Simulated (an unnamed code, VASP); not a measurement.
# YZr15O32 in two plane-wave programs, part 2 of 2

One calculation is typed for both programs; each brings its own data sets. How far apart do they land? The cell is taken from a series of runs on this material, whose earlier steps may have relaxed, scaled, displaced or heated it; both programs get it as it stands.

VASP 6.6.1 and the unnamed code.

So far: The structure; the unnamed code: single point, PBE0.

### 3. VASP: single point, PBE0

Level of this step: PBE0; plane waves and PAW (Zr_sv, Y_sv, O) (VASP).

The same cell, functional and mesh now go to VASP, with its own data sets.

Lines of VASP's logs that name or quote its potential files are left out.

The run reads the wave functions of an earlier VASP run, which isn't shown here.

Contents of INCAR:

```
SYSTEM = YZr15O32
PREC = Accurate
ENCUT = 520
EDIFF = 1E-06
NELM = 100
ISMEAR = 0
SIGMA = 0.01
LREAL = Auto
ALGO = Normal
LHFCALC = .TRUE.
AEXX = 0.25
GGA = PE
LASPH = .TRUE.
NELECT = 384
NBANDS = 225
PRECFOCK = Fast
LORBIT = 11
LWAVE = .FALSE.
LCHARG = .FALSE.
ISIF = 2
```

Contents of POSCAR:

```
YZr15O32
1.0
   -5.2568723191      5.0500747996      5.0705547137
    5.2568723191     -5.0500747996      5.0705547137
    5.2568723191      5.0500747996     -5.0705547137
Zr Y O
15 1 32
Direct
    0.2340428210      0.3861072292      0.8651008860
    0.2412282246      0.8912286146      0.3818630513
    0.7435682848      0.3921122940      0.3831064422
    0.7388318708      0.8874084090      0.8800902596
    0.0058909182      0.1390687667      0.3931303768
    0.0076020256      0.6404368126      0.8976591858
    0.5056637013      0.1401455497      0.8984515839
    0.2566956367      0.1071500682      0.1198820100
    0.2583545467      0.6100262539      0.6145603394
    0.7571429912      0.1089392955      0.6130012409
    0.7571750124      0.6096550112      0.1173288850
    0.4918066941      0.3589826319      0.6002457137
    0.4909419958      0.8600569525      0.0984040749
    0.9754374856      0.3490330170      0.0941259618
    0.9937447017      0.8600195073      0.6013563433
    0.5195094566      0.6454512743      0.4062780168
    0.4829989684      0.3580351586      0.3477562102
    0.4773724539      0.8656581748      0.8449573784
    0.9780227333      0.3621327451      0.8430811557
    0.9831627579      0.8654429405      0.3448421252
    0.2558046117      0.4673490304      0.1349208411
    0.2690009964      0.9905620110      0.6512356031
    0.7688803326      0.4867327437      0.6495435055
    0.7669625777      0.9862180996      0.1446476204
    0.3315125233      0.2442248293      0.9723562688
    0.3268744796      0.7333561836      0.4629991041
    0.8414093967      0.2405555886      0.4674732031
    0.8443271363      0.7405843063      0.9723958164
    0.0184948918      0.1150625533      0.6281537843
    0.0191284818      0.6089705289      0.1298881720
    0.5142407140      0.1144739144      0.1295957822
    0.5245108474      0.6191978497      0.6508583186
    0.0192718734      0.1220379872      0.0366551442
    0.0220374745      0.6214077798      0.5401180475
    0.5179647299      0.1201662287      0.5354451590
    0.5175461818      0.6190640372      0.0343337449
    0.2646010336      0.3821024491      0.6454153974
    0.2681917241      0.8829276236      0.1537408008
    0.7650045537      0.3812542174      0.1499428292
    0.7796750843      0.8941898421      0.6615905216
    0.0832229200      0.3697081216      0.3471592661
    0.0907878102      0.8721569344      0.8529227863
    0.5839305554      0.3705921431      0.8515260983
    0.5957002799      0.8844430085      0.3499309297
    0.2306554881      0.1346326563      0.3650184168
    0.2310107980      0.6317557413      0.8670406798
    0.7242432113      0.1300312328      0.8628111926
    0.7445342344      0.6343203976      0.3659131976
```

Contents of KPOINTS:

```
Automatic mesh
0
Gamma
1 1 1
0 0 0
```

PAW data sets: Zr_sv, Y_sv and O (PBE family, release 64).

Started as:

```console
$ export OMP_NUM_THREADS=3
$ mpirun -np 1 vasp_gam
```

Numbers of over 12 decimals in the logs are rounded to 6 here.

Log:

```text
[banner, memory and clock lines left out]
running    1 mpi-ranks, on    1 nodes
[...]
Offloading initialized ...    1 GPUs detected
[...]
LDA part: xc-table for (Slater+PW92), standard interpolation
 found WAVECAR, reading the header
 POSCAR, INCAR and KPOINTS ok, starting setup
[...]
reading WAVECAR
 the WAVECAR file was read successfully
 initial charge from wavefunction
 entering main loop
       N       E                     dE             d eps       ncg     rms          rms(c)
DAV:   1    -0.580228419815E+03   -0.58023E+03   -0.14005E+01   492   0.104E+01    0.105E+01
DAV:   2    -0.580240813564E+03   -0.12394E-01   -0.87485E-01   492   0.284E+00    0.721E+00
DAV:   3    -0.580097221281E+03    0.14359E+00   -0.37973E-01   516   0.172E+00    0.362E+00
DAV:   4    -0.580094029614E+03    0.31917E-02   -0.99334E-02   516   0.691E-01    0.183E+00
[...]
DAV:  13    -0.580087461563E+03   -0.17594E-05   -0.50943E-07   283   0.212E-03    0.994E-03
DAV:  14    -0.580087462617E+03   -0.10542E-05   -0.25847E-07   276   0.134E-03    0.578E-03
DAV:  15    -0.580087463234E+03   -0.61662E-06   -0.14117E-07   275   0.946E-04
   1 F= -.58008746E+03 E0= -.58008746E+03  d E =-.231070-113
```

Parts of OUTCAR (step 3):

```text
  Total       24.9809810     21.2170726     24.1572957      0.2450921      0.9245053      1.2082132
  in kB       74.3326075     63.1328422     71.8816757      0.7292881      2.7509284      3.5951206
  external PRESSURE =      69.7823751 kB  Pullay stress =       0.0000000 kB

 POSITION                                       TOTAL-FORCE (eV/Angst)
 -----------------------------------------------------------------------------------
      5.34711      3.60089     -1.24204         2.296569      2.068585     -1.594793
      5.42437     -1.35411      3.80593        -0.538379      0.235062     -0.286722
      0.16638      3.70960      3.81597         0.007662     -0.355313     -0.088860
      5.40757      3.69420      3.78339         0.116364      0.097425      0.356810
      2.76674      1.31278     -1.25836         0.066313     -0.013039      0.231444
      8.04561      1.33738     -1.26571        -0.130410      0.761946     -0.215751
      2.80156      6.38314     -1.28104         0.607889     -0.327660     -0.282942
     -0.15594      1.36063      1.23703         0.553037     -0.966382      0.945455
      5.07936      1.32761      1.28701        -0.223276     -0.037013      0.124030
     -0.18505      6.36918      1.28326         0.160346      0.345963      0.065134
     -0.15871      1.33751      6.33566        -0.094804      0.005330     -0.094276
      2.45718      3.70206      1.27040         0.012050     -0.223884      0.063235
      2.45769     -1.36711      6.35135        -0.141841      0.097393     -0.617422
     -2.79812      3.63873      6.23853        -0.986208      1.472321      2.834348
[...]
-----------------------------------------------------------------------------------
    total drift:                                0.000111     -0.009411     -0.002370

  FREE ENERGIE OF THE ION-ELECTRON SYSTEM (eV)
  ---------------------------------------------------
  free  energy   TOTEN  =      -580.0874632337 eV

  energy  without entropy=     -580.0874632337  energy(sigma->0) =     -580.08746323

[... 2 further parts left out ...]
[key lines of the parts left out:]
E-fermi :   5.8690
```

The run ends at a pressure of 6.98 GPa, with forces up to 3.5 eV/Å.

### 4. Side by side

Known differences besides the potentials themselves: exact exchange at q = 0 is treated differently, which shows on coarse meshes; VASP keeps PBE cores, the unnamed code makes them for the functional; fixed occupations in the unnamed code, narrow Gaussian smearing in VASP; the cutoff is 420 eV in the unnamed code and 520 eV in VASP (PREC = Accurate, projectors in real space); VASP takes a coarser grid for exact exchange (PRECFOCK = Fast). Total energies have different zeros and are not compared.

Both answers:

```
              quantity  unnamed  VASP  difference
gap on the k mesh (eV)   5.467  5.542      -0.074
```

Forces on 10 of the 48 atoms, those with the largest forces and the largest differences (eV/Å; atoms numbered as in POSCAR):

```
atom         unnamed x, y, z            VASP x, y, z
 Zr1    2.294, 2.081, -1.598    2.297, 2.069, -1.595
 Zr8    0.552, -0.981, 0.946    0.553, -0.966, 0.945
Zr14    -0.993, 1.487, 2.832    -0.986, 1.472, 2.834
 Y16  -1.086, -2.118, -1.034  -1.080, -2.112, -1.032
 O19  -0.265, -0.908, -0.247  -0.241, -0.910, -0.240
 O25    -1.648, 0.629, 0.121    -1.655, 0.651, 0.113
 O26    0.655, 0.105, -0.093    0.605, 0.149, -0.083
 O33  -0.417, -0.001, -0.955  -0.410, -0.016, -0.953
 O44     0.167, 0.046, 0.357     0.162, 0.088, 0.316
 O48    -0.059, 0.188, 0.163    -0.051, 0.152, 0.141
```

The forces differ by 16 meV/Å r.m.s., which is 2.9 % of the r.m.s. force of 0.556 eV/Å (both taken over all components). A gap on the mesh is an upper bound, since the band edges may lie between its points. The cell carries a charge of -1 e against a uniform background, so its pressure also hangs on how the neutralising background is counted, and in a defect's cell a gap may be the spacing between its levels.

### 5. Outcome

```yaml
r_m_s_force_difference_single_point_pbe0: 2.9 % of the r.m.s. force
difference_in_gap_on_the_k_mesh_single_point_pbe0: -0.074 eV
```

**Reading.** The r.m.s. force difference is 2.9 % of the r.m.s. force (single point, PBE0), at about the 3 % picked in this series as the mark of a large difference. Such differences can come from data sets, numerical settings and the points named under the comparisons, not from the functional's error against experiment.

[Lines on the potential files, build, host, timing and source positions are cut from VASP's logs without a mark.]

[Logs are printed without paths, hosts, clocks, repeated set-up lines and the standing remarks that a program may print on its own settings, such as how far it seeks lower states.]

[Hosts, paths, dates, database ids (printed as entryN), source tags and the programs' standing remarks are cut or masked in the printed files.]

[VASP runs that did not converge can be left out without a line of their own.]
